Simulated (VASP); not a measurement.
# LiMg (Pm-3m) in VASP: single point with PBEsol

Aim: the single point of LiMg with PBEsol.

Everything below comes from runs of VASP 6.6.1. Logs are shortened: lines on timing, memory, paths and dates and some standing lists are left out, and cuts for length are marked.

**1. The structure**

Symmetry: Pm-3m, No. 221, cubic system. The conventional cell has a = 3.415 Å, b = 3.415 Å, c = 3.415 Å, α = 90.00°, β = 90.00°, γ = 90.00°. Li (site symmetry m-3m) is surrounded by 8 Mg at 2.96 Å. Mg (site symmetry m-3m) has 8 Li at 2.96 Å as nearest neighbours.

The cell comes from a database or a generator and needn't be the stable form of this composition.

**2. Single point, PBEsol**

INCAR

```
SYSTEM = LiMg
  ALGO = Normal
  EDIFF = 1E-6
  ENCUT = 520
  GGA = PS
  ISIF = 2
  ISMEAR = 1
  LASPH = .True.
  LCHARG = .False.
  LREAL = .False.
  LWAVE = .False.
  NBANDS = 10
  NELM = 100
  PREC = Accurate
  SIGMA = 0.15
```

KPOINTS

```
k-points
0
Gamma
  9 9 9
  0 0 0
```

POSCAR

```
LiMg
1.0
    3.4153260000      0.0000000000      0.0000000000
    0.0000000000      3.4153260000      0.0000000000
    0.0000000000      0.0000000000      3.4153260000
Li Mg
1 1
Direct
    0.0000000000      0.0000000000      0.0000000000
    0.5000000000      0.5000000000      0.5000000000
```

Potentials or basis: VASP PAW PBE potentials, release 64 (Li_sv, Mg).

Run with:

```
cat potpaw_PBE.64/Li_sv/POTCAR potpaw_PBE.64/Mg/POTCAR > POTCAR
mpirun -np 1 vasp_std > vasp.out
```

OUTCAR:

```text
SYSTEM = LiMg
   EDIFF = 1E-6
   ENCUT = 520
   GGA = PS
   ISIF = 2
   ISMEAR = 1
   LASPH = .True.
   LREAL = .False.
   NELM = 100
   PREC = Accurate

 ion  position               nearest neighbor table
   1  0.000  0.000  0.000-   2 2.96   2 2.96   2 2.96   2 2.96   2 2.96   2 2.96   2 2.96   2 2.96

   2  0.500  0.500  0.500-   1 2.96   1 2.96   1 2.96   1 2.96   1 2.96   1 2.96   1 2.96   1 2.96

  LATTYP: Found a simple cubic cell.
 ALAT       =     3.4153260000

  Lattice vectors:

 A1 = (   3.4153260000,   0.0000000000,   0.0000000000)
 A2 = (   0.0000000000,   3.4153260000,   0.0000000000)
 A3 = (   0.0000000000,   0.0000000000,   3.4153260000)

Analysis of symmetry for initial positions (statically):
=====================================================================
 Subroutine PRICEL returns:
 Original cell was already a primitive cell.

 Routine SETGRP: Setting up the symmetry group for a
 simple cubic supercell.

 Subroutine GETGRP returns: Found 48 space group operations
 (whereof 48 operations were pure point group operations)
 out of a pool of 48 trial point group operations.

The static configuration has the point symmetry O_h .

Analysis of symmetry for dynamics (positions and initial velocities):
=====================================================================
 Subroutine PRICEL returns:
 Original cell was already a primitive cell.

 Routine SETGRP: Setting up the symmetry group for a
 simple cubic supercell.

 Subroutine GETGRP returns: Found 48 space group operations
 (whereof 48 operations were pure point group operations)
 out of a pool of 48 trial point group operations.

The dynamic configuration has the point symmetry O_h .

 Subroutine INISYM returns: Found 48 space group operations
 (whereof 48 operations are pure point group operations),
 and found     1 'primitive' translations

----------------------------------------------------------------------------------------

                                     Primitive cell

  volume of cell :      39.8379

  direct lattice vectors                    reciprocal lattice vectors
     3.415326000  0.000000000  0.000000000     0.292797818  0.000000000  0.000000000
     0.000000000  3.415326000  0.000000000     0.000000000  0.292797818  0.000000000
     0.000000000  0.000000000  3.415326000     0.000000000  0.000000000  0.292797818

  length of vectors
     3.415326000  3.415326000  3.415326000     0.292797818  0.292797818  0.292797818

  position of ions in fractional coordinates (direct lattice)
     0.000000000  0.000000000  0.000000000
     0.500000000  0.500000000  0.500000000

  ion indices of the primitive-cell ions
   primitive index   ion index
                 1           1
                 2           2

----------------------------------------------------------------------------------------

 KPOINTS: k-points

Automatic generation of k-mesh.
 Grid dimensions read from file:
 generate k-points for:    9    9    9

 Generating k-lattice:

  Cartesian coordinates                     Fractional coordinates (reciprocal lattice)
     0.032533091  0.000000000  0.000000000     0.111111111  0.000000000  0.000000000
     0.000000000  0.032533091  0.000000000     0.000000000  0.111111111  0.000000000
     0.000000000  0.000000000  0.032533091     0.000000000  0.000000000  0.111111111

  Length of vectors
     0.032533091  0.032533091  0.032533091

  Shift w.r.t. Gamma in fractional coordinates (k-lattice)
     0.000000000  0.000000000  0.000000000

 Subroutine IBZKPT returns following result:
 ===========================================

 Found     35 irreducible k-points:

 Following reciprocal coordinates:
            Coordinates               Weight
  0.000000  0.000000  0.000000      1.000000
  0.111111  0.000000  0.000000      6.000000
  0.222222  0.000000  0.000000      6.000000
  0.333333  0.000000  0.000000      6.000000
  0.444444  0.000000  0.000000      6.000000
  0.111111  0.111111  0.000000     12.000000
[... 16 lines left out ...]
  0.333333  0.333333  0.111111     24.000000
  0.444444  0.333333  0.111111     48.000000
 [... further k-points ...]
   k-points           NKPTS =     35   k-points in BZ     NKDIM =     35   number of bands    NBANDS=     10
   number of dos      NEDOS =    301   number of ions     NIONS =      2
   total plane-waves  NPLWV =  21952
   dimension x,y,z NGX =    28 NGY =   28 NGZ =   28
   dimension x,y,z NGXF=    56 NGYF=   56 NGZF=   56
   ions per type =               1   1
   NGX,Y,Z   is equivalent  to a cutoff of  13.63, 13.63, 13.63 a.u.
   NGXF,Y,Z  is equivalent  to a cutoff of  27.26, 27.26, 27.26 a.u.
 SYSTEM =  LiMg
   PREC   = accura    normal or accurate (medium, high low for compatibility)
   ISTART =      0    job   : 0-new  1-cont  2-samecut
   ICHARG =      2    charge: 1-file 2-atom 10-const
   ISPIN  =      1    spin polarized calculation?
   LNONCOLLINEAR =      F non collinear calculations
   LSORBIT =      F    spin-orbit coupling
   LASPH  =      T    aspherical Exc in radial PAW
   ENCUT  =  520.0 eV  38.22 Ry    6.18 a.u.   6.35  6.35  6.35*2*pi/ulx,y,z
   NELM   =    100;   NELMIN=  2; NELMDL= -5     # of ELM steps
   EDIFF  = 0.1E-05   stopping-criterion for ELM
   LREAL  =      F    real-space projection
   EDIFFG = 0.1E-04   stopping-criterion for IOM
   NSW    =      0    number of steps for IOM
   IBRION =     -1    ionic relax: 0-MD 1-quasi-New 2-CG
   NFREE  =      0    steps in history (QN), initial steepest desc. (CG)
   ISIF   =      2    stress and relaxation
   ISYM   =      2    0-nonsym 1-usesym 2-fastsym
   POTIM  = 0.5000    time-step for ionic-motion
   TEBEG  =    0.0;   TEEND  =   0.0 temperature during run
   PSTRESS=    0.0 pullay stress
   NELECT =       5.0000    total number of electrons
   NUPDOWN=      -1.0000    fix difference up-down
   EMIN   =  10.00;   EMAX   =-10.00  energy-range for DOS
   EFERMI =   0.00;   METHOD = LEGACY
   ISMEAR =     1;   SIGMA  =   0.15  broadening in eV -4-tet -1-fermi 0-gaus
   EFERMI_NEDOS =   21; number of points for ismear=-14 and -15
   IALGO  =     38    algorithm
   IMIX   =      4    mixing-type and parameters
     AMIX     =   0.40;   BMIX     =  1.00
     AMIX_MAG =   1.60;   BMIX_MAG =  1.00
  volume/ion in A,a.u.               =      19.92       134.42
  Fermi-wavevector in a.u.,A,eV,Ry     =   0.819658  1.548929  9.140927  0.671839
  Thomas-Fermi vector in A             =   1.930502
   LORBIT       =      0    0 simple, 1 ext, 2 COOP (PROOUT), +10 PAW based schemes
   GGA     = PS    functional components
   LHFCALC =     F    Hartree Fock is set to
   AEXX    =    0.0000 exact exchange contribution
   IVDW    =     0    specifies the selected vdW correction
   LEPSILON=     F    determine dielectric tensor
   LRPA    =     F    only Hartree local field effects (RPA)
 non-spin polarized calculation
 Methfessel and Paxton  Order N= 1 SIGMA  =   0.15
  energy-cutoff  :      520.00
  volume of cell :       39.84
 maximum number of plane-waves:      1085
 NGX is ok and might be reduce to    28
   NGX = 13   NGY = 13   NGZ = 13

 number of electron       4.9999996 magnetization

 Free energy of the ion-electron system (eV)
  ---------------------------------------------------
  ext. energy  EPLUGINS =         0.00000000
  ---------------------------------------------------
  free energy    TOTEN  =        -3.79668003 eV

  energy without entropy =       -3.79471197  energy(sigma->0) =       -3.79602401

 E-fermi :   1.8698     XC(G=0):  -8.1034

 val. band max:        1.8593261150   @ k =   0.4444   0.4444   0.3333
 cond. band min:       1.9217084396   @ k =   0.3333   0.3333   0.0000
 fundamental gap:      0.0623823246
 Fermi energy:         1.8698343442

 k-point     1 :       0.0000    0.0000    0.0000
  band No.  band energies     occupation
      1     -43.6285      2.00000
      2      -3.7584      2.00000
      3       6.9386      0.00000
      4       6.9386      0.00000
      5       6.9386      0.00000
      6       7.7383      0.00000
      7       7.7383      0.00000
      8      13.5381      0.00000
      9      17.8538      0.00000
     10      17.8579      0.00000

 k-point     2 :       0.1111    0.0000    0.0000
  band No.  band energies     occupation
      1     -43.6283      2.00000
      2      -3.6194      2.00000
      3       5.1375      0.00000
      4       7.0806      0.00000
      5       7.0806      0.00000
      6       7.8904      0.00000
      7       9.5805      0.00000
      8      13.7191      0.00000
      9      16.1239      0.00000
     10      16.1239      0.00000

 k-point     3 :       0.2222    0.0000    0.0000
  band No.  band energies     occupation
      1     -43.6278      2.00000
      2      -3.2064      2.00000
      3       3.1775     -0.00000
      4       7.5044      0.00000
      5       7.5044      0.00000
      6       8.3422      0.00000
      7      11.3841      0.00000
      8      14.0946      0.00000
      9      14.0946      0.00000
     10      14.3307      0.00000

 k-point     4 :       0.3333    0.0000    0.0000
  band No.  band energies     occupation
      1     -43.6271      2.00000
      2      -2.5386      2.00000
      3       1.4593      2.00075
      4       8.1979      0.00000
      5       8.1979      0.00000
      6       9.0692      0.00000
      7      12.2807      0.00000
      8      12.2807      0.00000
      9      12.3159      0.00000
     10      13.7381      0.00000
[... 222 lines left out ...]
 k-point    22 :       0.4444    0.2222    0.1111
  band No.  band energies     occupation
      1     -43.6257      2.00000
      2      -0.9727      2.00000
      3       0.6753      2.00000
      4       5.7352      0.00000
      5       7.0120      0.00000
      6       8.5798      0.00000
      7       9.7319      0.00000
      8      13.6953      0.00000
      9      14.1168      0.00000
     10      15.4220      0.00000

 k-point    23 :       0.3333    0.3333    0.1111
  band No.  band energies     occupation
      1     -43.6254      2.00000
      2      -1.1320      2.00000
      3       2.0717     -0.06710
      4       3.7073     -0.00000
      5       6.8159      0.00000
      6       8.3227      0.00000
      7      11.5330      0.00000
      8      11.9573      0.00000
      9      13.8483      0.00000
     10      15.7026      0.00000

 k-point    24 :       0.4444    0.3333    0.1111
  band No.  band energies     occupation
      1     -43.6250      2.00000
      2      -0.2420      2.00000
      3       1.1679      2.00000
      4       4.0647     -0.00000
      5       5.4483      0.00000
      6       9.2025      0.00000
      7      10.3523      0.00000
      8      12.6575      0.00000
      9      13.7120      0.00000
     10      15.1677      0.00000

 [... further k-points ...]

------------------------ aborting loop because EDIFF is reached ----------------------------------------

  FORCE on cell =-STRESS in cart. coord.  units (eV):
  Direction    XX          YY          ZZ          XY          YZ          ZX
  --------------------------------------------------------------------------------------
  -------------------------------------------------------------------------------------
  Total       -0.0048701     -0.0048701     -0.0048701      0.0000000     -0.0000000      0.0000000
  in kB       -0.1958616     -0.1958616     -0.1958616      0.0000000     -0.0000000      0.0000000
  external PRESSURE =      -0.1958616 kB  Pullay stress =       0.0000000 kB

 VOLUME and BASIS-vectors are now :
 -----------------------------------------------------------------------------
  energy-cutoff  :      520.00
  volume of cell :       39.84
      direct lattice vectors                 reciprocal lattice vectors
     3.415326000  0.000000000  0.000000000     0.292797818  0.000000000  0.000000000
     0.000000000  3.415326000  0.000000000     0.000000000  0.292797818  0.000000000
     0.000000000  0.000000000  3.415326000     0.000000000  0.000000000  0.292797818

 POSITION                                       TOTAL-FORCE (eV/Angst)
 -----------------------------------------------------------------------------------
      0.00000      0.00000      0.00000         0.000000      0.000000      0.000000
      1.70766      1.70766      1.70766         0.000000      0.000000      0.000000
 -----------------------------------------------------------------------------------
    total drift:                               -0.000000     -0.000000     -0.000000

  FREE ENERGIE OF THE ION-ELECTRON SYSTEM (eV)
  ---------------------------------------------------
  free  energy   TOTEN  =        -3.7966800253 eV

  energy  without entropy=       -3.7947119651  energy(sigma->0) =       -3.79602401
```

Wall time 4.6 s (1 thread of Intel Xeon 6975P-C (Granite Rapids), shared host); peak memory 0.16 GiB.

Results:

```yaml
Free_energy: -3.7967 eV
Band_gap_on_the_k_mesh: none (metal or under the smearing width)
```

Caveat: the cutoff is under 1.25 times the usual one of these potentials, so pressure, stress and relaxed cells hold a basis-set (Pulay) error; the PAW data sets were made with another functional, which shifts forces and pressure a little.
